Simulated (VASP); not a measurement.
Set up this calculation in VASP 6.6.1, as the native input.

| Quantity | Value |
| --- | --- |
| Task | single point |
| Functional | RPBE |
| Potentials or basis | VASP PAW PBE potentials, release 64 (Cu, Ca_pv, S, O) |
| Cutoff | 500 eV |
| k mesh | 7 × 7 × 4 |
| Occupations | gaussian, width 0.1 eV |
| Spin | no spin polarisation |
| Further INCAR settings | ALGO = Normal; EDIFF = 1e-06 |

The structure of Ca2CuS2O2 lies in POSCAR:

```
Ca2CuS2O2
1.0
    3.8624990000      0.0000000000      0.0000000000
    0.0000000000      3.8624990000      0.0000000000
    0.0000000000      0.0000000000      7.7454740000
Cu Ca S O
1 2 2 2
Direct
    0.0000000000      0.0000000000      0.5000000000
    0.5000000000      0.5000000000      0.2918880000
    0.5000000000      0.5000000000      0.7081120000
    0.0000000000      0.0000000000      0.1383120000
    0.0000000000      0.0000000000      0.8616880000
    0.5000000000      0.0000000000      0.5000000000
    0.0000000000      0.5000000000      0.5000000000
```

The cell comes from a database or a generator and needn't be the stable form of this composition.

These files were run (other wordings do the same):

INCAR

```
ALGO = Normal ; EDIFF = 1E-6
ENCUT = 500 ; GGA = RP
ISIF = 2 ; ISMEAR = 0
LASPH = T ; LCHARG = F
LREAL = F ; LWAVE = F
NELM = 60 ; PREC = Accurate
SIGMA = 0.1
```

KPOINTS

```
k-points
0
Gamma
  7 7 4
```

Potentials or basis: VASP PAW PBE potentials, release 64 (Cu, Ca_pv, S, O).

The run is started by

```console
$ cat potpaw_PBE.64/Cu/POTCAR potpaw_PBE.64/Ca_pv/POTCAR potpaw_PBE.64/S/POTCAR potpaw_PBE.64/O/POTCAR > POTCAR
$ mpirun -np 1 vasp_std > vasp.out
```

It gave:

```yaml
Pressure: 3.1 GPa
Largest_force: 0.097 eV/Å
Band_gap_on_the_k_mesh: none (metal or under the smearing width)
```

Caveat: the PAW data sets were made with another functional, which shifts forces and pressure a little; an odd number of electrons without spin polarisation forces a metal; a magnetic or distorted state may lie lower; the run has no spin polarisation; semilocal functionals often make such compounds metallic where correlation or magnetic order opens a gap, which also shifts bond lengths.

It took 100 s on 1 thread of AMD EPYC 7R13 Processor (Zen 3), on a shared host, peak memory 0.23 GiB.
